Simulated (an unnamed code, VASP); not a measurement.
# SnPHO3 in two plane-wave programs

One calculation is typed for both programs; each brings its own data sets. How far apart do they land? The cell is taken from a series of runs on this material, whose earlier steps may have relaxed, scaled, displaced or heated it; both programs get it as it stands.

Method: plane waves, with VASP 6.6.1 beside it; PBE, in the unnamed code.

## 1. The starting structure

It takes space group Cc (No. 9, monoclinic). Conventional cell: a = 7.076 Å, b = 12.347 Å, c = 4.682 Å, α = 90.00°, β = 120.93°, γ = 90.00°. Sn has 3 O at 2.17 to 2.24 Å nearest. Nearest to H lie 1 P at 1.41 Å. Nearest to P lie 1 H at 1.41 Å and 3 O at 1.54 to 1.55 Å. O has 1 P at 1.54 Å and 1 Sn at 2.24 Å nearest. Nearest to O lie 1 P at 1.54 Å and 1 Sn at 2.17 Å. Nearest to O lie 1 P at 1.55 Å and 1 Sn at 2.19 Å. Farther neighbours and most contacts between anions are not listed.

## 2. The unnamed code: dielectric response, PBE

The unnamed code runs on its PAW soft_1 files.

The response to a field tests empty states and converges slowly with the mesh.

File input.yaml:

```yaml
crystal:
  lattice:
    - [3.53785, -6.1734, 0.0]
    - [3.53785, 6.1734, 0.0]
    - [-2.4064519505, 0.0, 4.0161146174]
  atoms:
    - { symbol: Sn, position: [0.0346348397, 0.7576168482, 0.9413116492] }
    - { symbol: Sn, position: [0.7576168482, 0.0346348397, 0.4413116492] }
    - { symbol: H, position: [0.4125363365, 0.3019608886, 0.896928282] }
    - { symbol: H, position: [0.3019608886, 0.4125363365, 0.396928282] }
    - { symbol: P, position: [0.6386177545, 0.3656956079, 0.108934328] }
    - { symbol: P, position: [0.3656956079, 0.6386177545, 0.608934328] }
    - { symbol: O, position: [0.762687513, 0.6070401173, 0.4190579079] }
    - { symbol: O, position: [0.6070401173, 0.762687513, 0.9190579079] }
    - { symbol: O, position: [0.5656347291, 0.1431609431, 0.173991049] }
    - { symbol: O, position: [0.1431609431, 0.5656347291, 0.673991049] }
    - { symbol: O, position: [0.7922713772, 0.3988630448, 0.916646784] }
    - { symbol: O, position: [0.3988630448, 0.7922713772, 0.416646784] }
kpoints:
  mp_grid: { grid: [4, 4, 6] }
hamiltonian:
  xc: pbe
  pseudopotentials: { kind: paw, paw: { folder: soft_1 } }
scf:
  occupations: { method: fixed }
dielectric: {}
```

On the command line:

```console
dft run input.yaml --threads 2 --pin off --max-ram 92160MiB --backend cuda --events-out ev --progress --plain --runs-dir out --devices 1 --max-vram 13GiB
```

Numbers of over 12 decimals in the logs are rounded to 6 here.

Output:

```text
GPUs: using 1 of 1 available (devices: 1).
Engine: dft, x86_64-unknown-linux-gnu
Pseudopotentials: kind: paw
Pseudopotential: Sn, paw, valence charge 14, recommended cutoff 420 eV (normal), soft_1/Sn.paw
Pseudopotential: H, paw, valence charge 1, recommended cutoff 420 eV (normal), soft_1/H.paw
Pseudopotential: P, paw, valence charge 5, recommended cutoff 420 eV (normal), soft_1/P.paw
Pseudopotential: O, paw, valence charge 6, recommended cutoff 420 eV (normal), soft_1/O.paw
Functional definition: PBE
  parameter kappa = 0.804
  parameter beta = 0.066725
  exchange = pbe_x(kappa = kappa, mu = beta*pi^2/3)
  correlation = pbe_c(beta = beta)
device memory: the entry about to start is reckoned to put 2.5 GiB on a device that reports 44.3 GiB free (of which the cap on the GPU budget leaves the run 13.0 GiB)
GPU FFT provider: cuFFT
GPU libraries: cuBLAS 13.8.2, cuFFT 12.4.0, cuSOLVER 12.3.4
Crystal: 12 atoms, lattice volume = 175.428 Å³
Basis set: ecut = 420 eV, 3423 PW (Γ), exchange–correlation on 96×96×64 points (8 copies of the dense FFT grid, shifted against one another)
Bands: 50, of which v1, the nominal top of the filled ones, is band 38 counted from 1 (37 counted from 0)
Symmetry: 2 space group operations
k-points: 52 of 96 (irreducible under 1 space group operation, time reversal used)
Non-local potential: Sn, projectors of the file, l = 0: 2, l = 1: 2, l = 2: 2, l = 3: 1
Non-local potential: H, projectors of the file, l = 0: 2, l = 1: 1
Non-local potential: P, projectors of the file, l = 0: 2, l = 1: 2, l = 2: 1
Non-local potential: O, projectors of the file, l = 0: 2, l = 1: 2, l = 2: 1
PAW form: soft (Blöchl's): semilocal exchange-correlation on the pseudo side does not see the compensation charge
PAW one-centre angular grid: Sn, 590 points (default); XC on 64 Gauss nodes
PAW one-centre angular grid: H, 110 points (default); XC on 64 Gauss nodes
PAW one-centre angular grid: P, 110 points (default); XC on 64 Gauss nodes
PAW one-centre angular grid: O, 110 points (default); XC on 64 Gauss nodes
Initial density: superposition of atomic densities (chi_scale 0.1, normalization cell, long waves kept (reshape's long-wave potential 0.29 eV rms))
Initial wavefunctions: pseudopotential atomic-orbital guess
GPU buffer pool allocated for 73728 grid points (all kernels)
GPU transforms: local potential and band sums: pruned to the plane-wave sphere, on 48×48×32
Functional: x = pbe(κ = 0.804, μ = 0.219515), c = pbe(β = 0.066725)
SCF iter   1: F=—  HF=-17002.349150 eV  |F-HF|=—  |Δ(HF+E_count)|=         —  Δρ=7.79e-2  dr2=9.50e0  ethr=3.10e-3  ⟨swp⟩=5.0  Hψ=10182  notcnv=0  defer=472
preconditioner: auto → Resta (q_TF=auto, 2.373 Å⁻¹)  ε∞=2.9  [insulator: Δε(μ)=3.884 eV  Ē_g=17.950 eV  n_scr=42 (ndim 8)  ℏωp=24.4 eV  f_vac=0.044  ε∞_Penn≈2.9]
SCF iter   2: F=—  HF=-16999.953996 eV  |F-HF|=—  |Δ(HF+E_count)|=    2.40e0  Δρ=3.60e-2  dr2=1.68e0  ethr=3.10e-3  ⟨swp⟩=3.0  Hψ=5464  notcnv=0  defer=490
SCF iter   3: F=—  HF=-16999.614592 eV  |F-HF|=—  |Δ(HF+E_count)|=   3.39e-1  Δρ=1.45e-2  dr2=3.40e-1  ethr=2.21e-3  ⟨swp⟩=3.7  Hψ=4372  notcnv=0  defer=520
SCF iter   4: F=—  HF=-16999.559958 eV  |F-HF|=—  |Δ(HF+E_count)|=   5.46e-2  Δρ=3.54e-3  dr2=1.78e-2  ethr=4.48e-4  ⟨swp⟩=2.4  Hψ=4545  notcnv=0  defer=520
SCF iter   5: F=—  HF=-16999.567033 eV  |F-HF|=—  |Δ(HF+E_count)|=   7.08e-3  Δρ=1.06e-3  dr2=1.90e-3  ethr=2.34e-5  ⟨swp⟩=3.0  Hψ=3682  notcnv=0  defer=520
SCF iter   6: F=—  HF=-16999.568816 eV  |F-HF|=—  |Δ(HF+E_count)|=   1.78e-3  Δρ=9.23e-4  dr2=1.29e-3  ethr=2.51e-6  ⟨swp⟩=2.8  Hψ=3990  notcnv=0  defer=519
SCF iter   7: F=—  HF=-16999.568876 eV  |F-HF|=—  |Δ(HF+E_count)|=   6.04e-5  Δρ=1.66e-4  dr2=4.28e-5  ethr=1.70e-6  ⟨swp⟩=2.1  Hψ=3522  notcnv=0  defer=505
SCF iter   8: F=—  HF=-16999.568710 eV  |F-HF|=—  |Δ(HF+E_count)|=   1.66e-4  Δρ=3.51e-5  dr2=2.44e-6  ethr=5.63e-8  ⟨swp⟩=2.9  Hψ=3699  notcnv=0  defer=472
SCF iter   9: F=—  HF=-16999.569075 eV  |F-HF|=—  |Δ(HF+E_count)|=   3.66e-4  Δρ=1.42e-5  dr2=3.20e-7  ethr=3.21e-9  ⟨swp⟩=3.1  Hψ=4741  notcnv=0  defer=423
SCF iter  10: F=—  HF=-16999.569076 eV  |F-HF|=—  |Δ(HF+E_count)|=   2.45e-7  Δρ=1.26e-5  dr2=2.18e-7  ethr=4.21e-10  ⟨swp⟩=2.7  Hψ=4370  notcnv=0  defer=421
SCF iter  11: F=—  HF=-16999.569076 eV  |F-HF|=—  |Δ(HF+E_count)|=   1.64e-8  Δρ=2.14e-6  dr2=8.26e-9  ethr=2.87e-10  ⟨swp⟩=2.0  Hψ=3316  notcnv=0  defer=421
SCF iter  12: F=—  HF=-16999.569076 eV  |F-HF|=—  |Δ(HF+E_count)|=   4.65e-9  Δρ=7.54e-7  dr2=9.04e-10  ethr=1.09e-11  ⟨swp⟩=3.5  Hψ=5457  notcnv=0  defer=420
SCF iter  13: F=—  HF=-16999.569076 eV  |F-HF|=—  |Δ(HF+E_count)|=   1.11e-9  Δρ=2.76e-7  dr2=1.17e-10  ethr=1.19e-12  ⟨swp⟩=2.1  Hψ=3610  notcnv=0  defer=409
SCF iter  14: F=-16999.569076 eV  HF=-16999.569076 eV  |F-HF|=7.28e-12  |Δ(HF+E_count)|=  1.46e-10  Δρ=4.95e-8  dr2=5.85e-12  ethr=1.00e-12  ⟨swp⟩=15.2  Hψ=12509  notcnv=0
SCF 1 converged in 14 iterations: F = -16999.569076 eV  dr2 = 5.85e-12
  greatest PAW one-centre occupation: 0.993 electrons in one spin orbital (limit 2), on the Sn atom at site 1 (counted from 0), in its partial waves of l = 2
[...]
NSCF: frozen V_eff on 1 k-points
device memory: the entry about to start is reckoned to put 0.1 GiB (of the 0.3 GiB reckoned in all, the device holds 0.2 GiB already) on a device that reports 35.2 GiB free (of which the cap on the GPU budget leaves the run 12.9 GiB)
device memory: the entry about to start is reckoned to put 2.1 GiB (of the 2.3 GiB reckoned in all, the device holds 0.2 GiB already) on a device that reports 35.1 GiB free (of which the cap on the GPU budget leaves the run 12.9 GiB)
DFPT response loops at Γ: preconditioner auto → Resta (q_TF=auto, 2.373 Å⁻¹)  ε∞=4.1 (no band partly filled); β = 1.00, the filter's whole step (`scf.mixing.beta` (0.50) is not read by the response loops at its default; to damp them type it under 1.00, their step now; it binds the ground state too); Broyden in place of MSR1
── the response to a field inside a basis, on 4×4×6 k-points: an SCF that follows is theirs, and a resumed run solves both again ──
device memory: the entry about to start is reckoned to put 0.4 GiB on a device that reports 40.2 GiB free (of which the cap on the GPU budget leaves the run 12.8 GiB)
GPU FFT provider: cuFFT
GPU libraries: cuBLAS 13.8.2, cuFFT 12.4.0, cuSOLVER 12.3.4
Bands: 39, of which v1, the nominal top of the filled ones, is band 38 counted from 1 (37 counted from 0)
k-points: 30 of 96 (time reversal used)
Initial density: handed on by an earlier stage of this run
Initial wavefunctions: pseudopotential atomic-orbital guess (no wavefunctions were taken with the density)
GPU buffer pool allocated for 73728 grid points (all kernels)
GPU transforms: band sums: pruned to the plane-wave sphere, on 48×48×32
Eigensolver: Dense (30 Hₖ)
SCF iter   1: F=—  HF=-16999.401204 eV  |F-HF|=—  |Δ(HF+E_count)|=         —  Δρ=4.46e-4  dr2=9.98e-5  ethr=1.00e-1
preconditioner: auto → Resta (q_TF=auto, 2.373 Å⁻¹)  ε∞=3.8  [insulator: Δε(μ)=3.596 eV  Ē_g=14.613 eV  n_scr=42 (ndim 8)  ℏωp=24.4 eV  f_vac=0.117  ε∞_Penn≈3.8]
SCF iter   2: F=—  HF=-16999.401312 eV  |F-HF|=—  |Δ(HF+E_count)|=   1.08e-4  Δρ=2.35e-4  dr2=3.09e-5  ethr=1.31e-7
SCF iter   3: F=—  HF=-16999.401362 eV  |F-HF|=—  |Δ(HF+E_count)|=   5.02e-5  Δρ=6.75e-5  dr2=4.37e-6  ethr=4.06e-8
SCF iter   4: F=—  HF=-16999.401362 eV  |F-HF|=—  |Δ(HF+E_count)|=   8.87e-9  Δρ=1.20e-5  dr2=2.79e-7  ethr=5.74e-9
SCF iter   5: F=-16999.401363 eV  HF=-16999.401363 eV  |F-HF|=1.58e-8  |Δ(HF+E_count)|=   1.93e-7  Δρ=5.02e-6  dr2=4.14e-8  ethr=3.68e-10
SCF 1 converged in 5 iterations: F = -16999.401363 eV  dr2 = 4.14e-8
device memory: the entry about to start is reckoned to put 0.1 GiB (of the 0.2 GiB reckoned in all, the device holds 0.1 GiB already) on a device that reports 47.2 GiB free (of which the cap on the GPU budget leaves the run 12.8 GiB)
device memory: the entry about to start is reckoned to put 2.3 GiB on a device that reports 46.5 GiB free (of which the cap on the GPU budget leaves the run 12.7 GiB)
DFPT response loops at Γ: mixed as the last ones told, above
SCF converged after 14 iterations
Free energy (F): -16999.569076 eV
Harris-Foulkes:  -16999.569076 eV  (|F-HF|=7.28e-12)
Internal energy: -16999.569076 eV  (E = F + TS)
E sigma→0 (E₀):  -16999.569076 eV
Fermi energy:    4.550711 eV
--- Per-component energies (eV) ---
  E_band       = -466.141425
  E_kinetic    = 1532.882288
  E_local      = -6093.800947  (includes V_loc(G=0)·N_el)
  E_nonlocal   = 665.669943
  E_hartree    = 2604.364449
  E_xc         = -848.725343
  E_vxc        = -857.806081  (∫ρ·V_xc dr)
  E_paw        = -10831.569374  (= ΣΔE_a)
  E_vpaw       = -921.818641  (= ΣTr[D̂ρ^β])
  E_aug_tail   = 0.003085  (compensation charges beyond the density's cutoff)
  E_ewald      = -4028.393175
  E_smearing   = -0.000000  (= −TS)
  E_closure    = -0.000000  (closes the sum)
  Σ components = -16999.569076   (vs F -16999.569076, Δ=0.00e0)
--- Band table (eV; the first three rows and the last of 52) ---
  k-point 0: bands = [... 34 lower, 2.7980, 2.8928, 3.7138, 4.5507, 8.3247, 9.5651, 9.6374, 9.8447, ... 8 higher]
  k-point 1: bands = [... 34 lower, 2.7536, 3.0101, 3.6243, 4.4017, 8.3630, 9.3163, 9.5383, 10.1718, ... 8 higher]
  k-point 2: bands = [... 34 lower, 2.8662, 3.2671, 3.4803, 4.1099, 8.2209, 8.6018, 9.7659, 10.1503, ... 8 higher]
  k-point 51: bands = [... 34 lower, 3.1685, 3.1685, 3.7710, 3.7710, 8.2018, 8.2018, 9.5548, 9.5548, ... 8 higher]
--- Dielectric response (ions clamped): 3 representative field directions + reference, inside a basis on a mesh of 96 k-points (Σ response iterations 21) ---
  ε∞ (high-frequency dielectric tensor):
        3.620725     0.000000    -0.069230
        0.000000     3.585034     0.000000
       -0.069230     0.000000     3.501637
  Born effective charges Z* (e; rows j = field, columns β = displacement):
    site 0:
         2.88778   -0.49356    0.15012
        -0.32488    2.95288   -0.08124
         0.10819   -0.41806    3.03891
    site 1:
         2.88778    0.49356    0.15012
         0.32488    2.95288    0.08124
         0.10819    0.41806    3.03891
    site 2:
        -0.30913    0.07169   -0.02635
         0.00735   -0.31125    0.09854
        -0.01898    0.02124   -0.34975
    site 3:
        -0.30913   -0.07169   -0.02635
        -0.00735   -0.31125   -0.09854
        -0.01898   -0.02124   -0.34975
    site 4:
         3.98067    0.20815   -0.54552
         0.81100    2.67019    0.52495
        -0.57391    0.99311    3.07994
    site 5:
         3.98067   -0.20815   -0.54552
        -0.81100    2.67019   -0.52495
        -0.57391   -0.99311    3.07994
    site 6:
        -1.25211   -0.24998   -0.38574
        -0.27481   -1.57566   -0.32611
        -0.36514   -0.36888   -3.02305
    site 7:
[...]
site 8:
[...]
site 9:
[...]
0.95653   -2.39520   -0.66905
         0.12452   -0.45422   -1.24410
    site 10:
        -2.96518    0.13827    0.47604
        -0.10698   -1.34096   -0.48537
         0.72532   -0.78620   -1.50196
    site 11:
        -2.96518   -0.13827    0.47604
         0.10698   -1.34096    0.48537
         0.72532    0.78620   -1.50196
  Z* charge neutrality: 1.747e-2 e pre-enforcement
  solved inside a basis spanned on kpoints, on 4×4×6 k-points, its susceptibility summed on 8×8×10: ε∞ is read to err by 1.5e-2, Z* by 1.9e-2 e (field_mesh: kpoints solves on kpoints); Z* is corrected for what the basis lacks
```

The job ended after 98 s (1 × NVIDIA H100 80GB HBM3 (shared by up to 6 runs) with 2 threads of AMD EPYC 7R13 (Zen 3), shared host; peak memory 2.8 GiB).

[end of part 1 of 2]

[Lines on the potential files, build, host, timing and source positions are cut from VASP's logs without a mark.]

[Logs are printed without paths, hosts, clocks, repeated set-up lines and the standing remarks that a program may print on its own settings, such as how far it seeks lower states.]

[Hosts, paths, dates, database ids (printed as entryN), source tags and the programs' standing remarks are cut or masked in the printed files.]

[VASP runs that did not converge can be left out without a line of their own.]
